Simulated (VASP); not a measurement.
# BiPbBrO2 (I4mm) in VASP: further runs, part 2 of 2

VASP 6.6.1. The steps go on from the part before.

### 3 Single point, PBEsol (18.26 Å³/atom)

This run uses another cell than the first one, of 18.26 Å³/atom.

File INCAR:

```
SYSTEM = BiPbBrO2
PREC = Accurate
ENCUT = 520
EDIFF = 1E-6
ISMEAR = 0
SIGMA = 0.02
LREAL = .False.
LASPH = .True.
NELM = 100
ALGO = Normal
ISIF = 2
LWAVE = .False.
LCHARG = .False.
GGA = PS
NBANDS = 32
```

File KPOINTS:

```
regular mesh
0
Gamma
  10 10 10
  0 0 0
```

File POSCAR:

```
BiPbBrO2
1.0
   -1.9477563728      1.9477563728      6.0180692154
    1.9477563728     -1.9477563728      6.0180692154
    1.9477563728      1.9477563728     -6.0180692154
Bi Pb Br O
1 1 1 2
Direct
    0.3479295209      0.3479295209      0.0000000000
    0.6457429562      0.6457429562      0.0000000000
    0.9939419830      0.9939419830      0.0000000000
    0.7561922699      0.2561922699      0.5000000000
    0.2561922699      0.7561922699      0.5000000000
```

Potentials or basis: VASP PAW PBE potentials, release 64 (Bi_d, Pb_d, Br, O).

Started as:

```
$ cat potpaw_PBE.64/Bi_d/POTCAR potpaw_PBE.64/Pb_d/POTCAR potpaw_PBE.64/Br/POTCAR potpaw_PBE.64/O/POTCAR > POTCAR
$ mpirun -np 1 vasp_std > vasp.out
```

OUTCAR:

```text
SYSTEM = BiPbBrO2
   PREC = Accurate
   ENCUT = 520
   EDIFF = 1E-6
   ISMEAR = 0
   LREAL = .False.
   LASPH = .True.
   NELM = 100
   ISIF = 2
   GGA = PS

 ion  position               nearest neighbor table
   1  0.348  0.348  0.000-   5 2.24   4 2.24   4 2.24   5 2.24   3 3.27   3 3.27   3 3.27   3 3.27
                             2 3.58   2 3.68   2 3.68   2 3.68   2 3.68
   2  0.646  0.646  0.000-   4 2.36   5 2.36   5 2.36   4 2.36   3 3.31   3 3.31   3 3.31   3 3.31
                             1 3.58   1 3.68   1 3.68   1 3.68   1 3.68
   3  0.994  0.994  0.000-   1 3.27   1 3.27   1 3.27   1 3.27   2 3.31   2 3.31   2 3.31   2 3.31

   4  0.756  0.256  0.500-   1 2.24   1 2.24   2 2.36   2 2.36
   5  0.256  0.756  0.500-   1 2.24   1 2.24   2 2.36   2 2.36

  LATTYP: Found a body centered tetragonal cell.
 ALAT       =     3.8955127456
 C/A-ratio  =     3.0897443332

  Lattice vectors:

 A1 = (  -1.9477563728,   1.9477563728,   6.0180692154)
 A2 = (   1.9477563728,  -1.9477563728,   6.0180692154)
 A3 = (   1.9477563728,   1.9477563728,  -6.0180692154)

Analysis of symmetry for initial positions (statically):
=====================================================================
[... 175 lines left out ...]
  free energy    TOTEN  =       -26.54528273 eV

  energy without entropy =      -26.54528273  energy(sigma->0) =      -26.54528273

 E-fermi :   5.8364     XC(G=0): -10.8110

 val. band max:        5.7396475837   @ k =  -0.3000   0.3000   0.3000
 cond. band min:       7.2550043837   @ k =   0.0000   0.0000   0.0000
 fundamental gap:      1.5153568000
 Fermi energy:         5.8364279905

 k-point     1 :       0.0000    0.0000    0.0000
  band No.  band energies     occupation
      1     -16.5740      2.00000
      2     -16.4002      2.00000
      3     -16.3859      2.00000
      4     -16.3859      2.00000
      5     -16.2982      2.00000
      6     -12.9557      2.00000
[... 829 lines left out ...]
     31      14.2779      0.00000
     32      16.2870      0.00000

 [... further k-points ...]
[... 5 lines left out ...]
  --------------------------------------------------------------------------------------
  -------------------------------------------------------------------------------------
  Total        3.3309323      3.3309323      3.2728512      0.0000000     -0.0000000      0.0000000
  in kB       58.4372736     58.4372736     57.4183104      0.0000000     -0.0000000      0.0000000
  external PRESSURE =      58.0976192 kB  Pullay stress =       0.0000000 kB

 VOLUME and BASIS-vectors are now :
 -----------------------------------------------------------------------------
  energy-cutoff  :      520.00
  volume of cell :       91.32
      direct lattice vectors                 reciprocal lattice vectors
    -1.947756373  1.947756373  6.018069215     0.000000000  0.256705616  0.083083126
     1.947756373 -1.947756373  6.018069215     0.256705616  0.000000000  0.083083126
     1.947756373  1.947756373 -6.018069215     0.256705616  0.256705616  0.000000000

 POSITION                                       TOTAL-FORCE (eV/Angst)
 -----------------------------------------------------------------------------------
      0.00000      0.00000      4.18773        -0.000000     -0.000000      0.071374
      0.00000      0.00000      7.77225         0.000000      0.000000     -0.032668
      0.00000      0.00000     11.96322         0.000000      0.000000     -0.001235
     -0.00000      1.94776      3.08357         0.000000      0.000000     -0.018736
      1.94776     -0.00000      3.08357         0.000000      0.000000     -0.018736
 -----------------------------------------------------------------------------------
    total drift:                               -0.000000     -0.000000      0.000282

  FREE ENERGIE OF THE ION-ELECTRON SYSTEM (eV)
  ---------------------------------------------------
  free  energy   TOTEN  =       -26.5452827335 eV

  energy  without entropy=      -26.5452827335  energy(sigma->0) =      -26.54528273
```

OSZICAR:

```text
N       E                     dE             d eps       ncg     rms          rms(c)
DAV:   1     0.562119040538E+03    0.56212E+03   -0.23845E+04  6528   0.177E+03
DAV:   2     0.451948881983E+02   -0.51692E+03   -0.48813E+03  6752   0.495E+02
DAV:   3    -0.269855632870E+02   -0.72180E+02   -0.69176E+02  8544   0.189E+02
DAV:   4    -0.302993822368E+02   -0.33138E+01   -0.33038E+01  7088   0.427E+01
DAV:   5    -0.304292415097E+02   -0.12986E+00   -0.12984E+00  9496   0.890E+00    0.116E+01
DAV:   6    -0.266626747383E+02    0.37666E+01   -0.12285E+01  9864   0.468E+01    0.496E+00
DAV:   7    -0.265771112226E+02    0.85564E-01   -0.23302E+00  7880   0.104E+01    0.300E+00
DAV:   8    -0.265579408607E+02    0.19170E-01   -0.53040E-01  8344   0.454E+00    0.943E-01
DAV:   9    -0.265443655678E+02    0.13575E-01   -0.26548E-02 10080   0.207E+00    0.264E-01
DAV:  10    -0.265452432398E+02   -0.87767E-03   -0.87072E-03  8208   0.770E-01    0.935E-02
DAV:  11    -0.265452660519E+02   -0.22812E-04   -0.58262E-04 10016   0.207E-01    0.296E-02
DAV:  12    -0.265452858918E+02   -0.19840E-04   -0.12130E-04  7488   0.620E-02    0.173E-02
DAV:  13    -0.265452824704E+02    0.34214E-05   -0.14468E-05  9432   0.390E-02    0.354E-03
DAV:  14    -0.265452827335E+02   -0.26309E-06   -0.31758E-06  7128   0.107E-02
   1 F= -.26545283E+02 E0= -.26545283E+02  d E =-.306877E-14
```

stdout:

```text
POSCAR found type information on POSCAR BiPbBrO
 POSCAR found :  4 types and       5 ions
 scaLAPACK will be used
 -----------------------------------------------------------------------------
|                                                                             |
|                                                                             |
|     You enforced a specific xc type in the INCAR file but a different       |
|     I HOPE YOU KNOW WHAT YOU ARE DOING!                                     |
|                                                                             |
 -----------------------------------------------------------------------------

 LDA part: xc-table for (Slater+PW92), standard interpolation
 POSCAR, INCAR and KPOINTS ok, starting setup
 FFT: planning ... GRIDC
 FFT: planning ... GRID_SOFT
 FFT: planning ... GRID
 WAVECAR not read
 entering main loop
```

Run time: 8.2 min. Hardware: 1 thread of AMD EPYC 9R45 (Zen 5), shared host; peak memory 0.54 GiB.

What came out:

| Item | Value |
| --- | --- |
| Free energy | -26.5453 eV |
| Pressure | 5.8 GPa |
| Largest force | 0.071 eV/Å |
| Band gap on the k mesh | 1.52 eV (least direct gap 1.79 eV) |

Forces in eV/Å, atoms in the order of the input:
```
Bi   0.000  0.000  0.071
Pb   0.000  0.000 -0.033
Br   0.000  0.000 -0.001
O    0.000  0.000 -0.019
O    0.000  0.000 -0.019
```

Caveat: the cell stands under pressure; the PAW data sets were made with another functional, which shifts forces and pressure a little; spin-orbit coupling is left out, which moves the levels of the heavy elements.

### 4 Single point, PBEsol (18.87 Å³/atom)

This run uses another cell than the first one, of 18.87 Å³/atom.

File INCAR:

```
ALGO = Normal ; EDIFF = 1E-6
ENCUT = 520 ; GGA = PS
ISIF = 2 ; ISMEAR = 0
LASPH = T ; LCHARG = T
LELF = T ; LREAL = F
LVHAR = T ; LWAVE = F
NBANDS = 32 ; NELM = 60
PREC = Accurate ; SIGMA = 0.02
```

File KPOINTS:

```
k-points
0
Gamma
  10 10 10
```

File POSCAR:

```
BiPbBrO2
1.0
   -1.9583965388      1.9583965388      6.1491012172
    1.9583965388     -1.9583965388      6.1491012172
    1.9583965388      1.9583965388     -6.1491012172
Bi Pb Br O
1 1 1 2
Direct
    0.3462337300      0.3462337300      0.0000000000
    0.6479133548      0.6479133548      0.0000000000
    0.9930106606      0.9930106606      0.0000000000
    0.7564206272      0.2564206272      0.5000000000
    0.2564206272      0.7564206272      0.5000000000
```

Started as:

```
$ cat potpaw_PBE.64/Bi_d/POTCAR potpaw_PBE.64/Pb_d/POTCAR potpaw_PBE.64/Br/POTCAR potpaw_PBE.64/O/POTCAR > POTCAR
$ mpirun -np 1 vasp_std > vasp.out
```

Wall time 8.1 min (1 thread of AMD EPYC 9R45 (Zen 5), shared host); peak memory 0.55 GiB.

Results (log left out):

```
Free energy            : -26.6312 eV
Pressure               : 3.5 GPa
Largest force          : 0.063 eV/Å
Band gap on the k mesh : 1.55 eV (least direct gap 1.83 eV)
```

Forces on the atoms (eV/Å):
```
Bi   0.000  0.000  0.063
Pb   0.000  0.000 -0.037
Br   0.000  0.000  0.000
O    0.000  0.000 -0.013
O    0.000  0.000 -0.013
```

Stress tensor (GPa, compression positive):
```
3.49 0.00 0.00
0.00 3.49 0.00
0.00 0.00 3.39
```

Levels at points of the mesh, in eV from the valence-band top:
```
           k point  band 20  band 21  band 22  band 23  band 24  band 25  band 26  band 27  band 28  band 29
(0.00, 0.00, 0.00)    -1.91    -1.76    -1.44    -1.44    -0.29     1.55     5.16     5.58     5.58     6.58
(0.50, 0.00, 0.00)    -2.62    -1.51    -1.34    -1.08    -0.07     3.44     4.69     5.01     5.75     6.13
(0.50, 0.50, 0.00)    -2.37    -2.10    -1.29    -1.21    -0.65     2.39     4.46     4.83     4.99     6.92
(0.50, 0.50, 0.50)    -1.64    -1.59    -1.43    -1.43    -0.73     1.94     4.62     4.62     4.67     6.27
```

Caveat: the cell stands under pressure; the PAW data sets were made with another functional, which shifts forces and pressure a little; spin-orbit coupling is left out, which moves the levels of the heavy elements. A k mesh can miss the band edges.

### 5 Summary

| cell | gap on the mesh (eV) | pressure (GPa) | largest force (eV/Å) |
| --- | --- | --- | --- |
| a = 6.500 Å, angles 145.4, 145.4, 49.8°, 5 atoms, atomic positions A | 1.50 | 8.8 | 0.07 |
| a = 6.619 Å, angles 145.8, 145.8, 49.2°, 5 atoms, atomic positions B | 1.52 | 5.8 | 0.07 |
| a = 6.744 Å, angles 146.2, 146.2, 48.5°, 5 atoms, atomic positions C | 1.55 | 3.5 | 0.06 |

Alike in all rows: task single point; level PBEsol; potentials or basis VASP PAW PBE potentials, release 64 (Bi_d, Pb_d, Br, O); no spin polarisation; k mesh 10 × 10 × 10; cutoff (eV) 520; smearing gaussian 0.02 eV.

Caveats: the cell stands under pressure; the PAW data sets were made with another functional, which shifts forces and pressure a little; spin-orbit coupling is left out, which moves the levels of the heavy elements.

Total energies depend on the potentials used, so only differences within one code and one set of settings carry meaning.
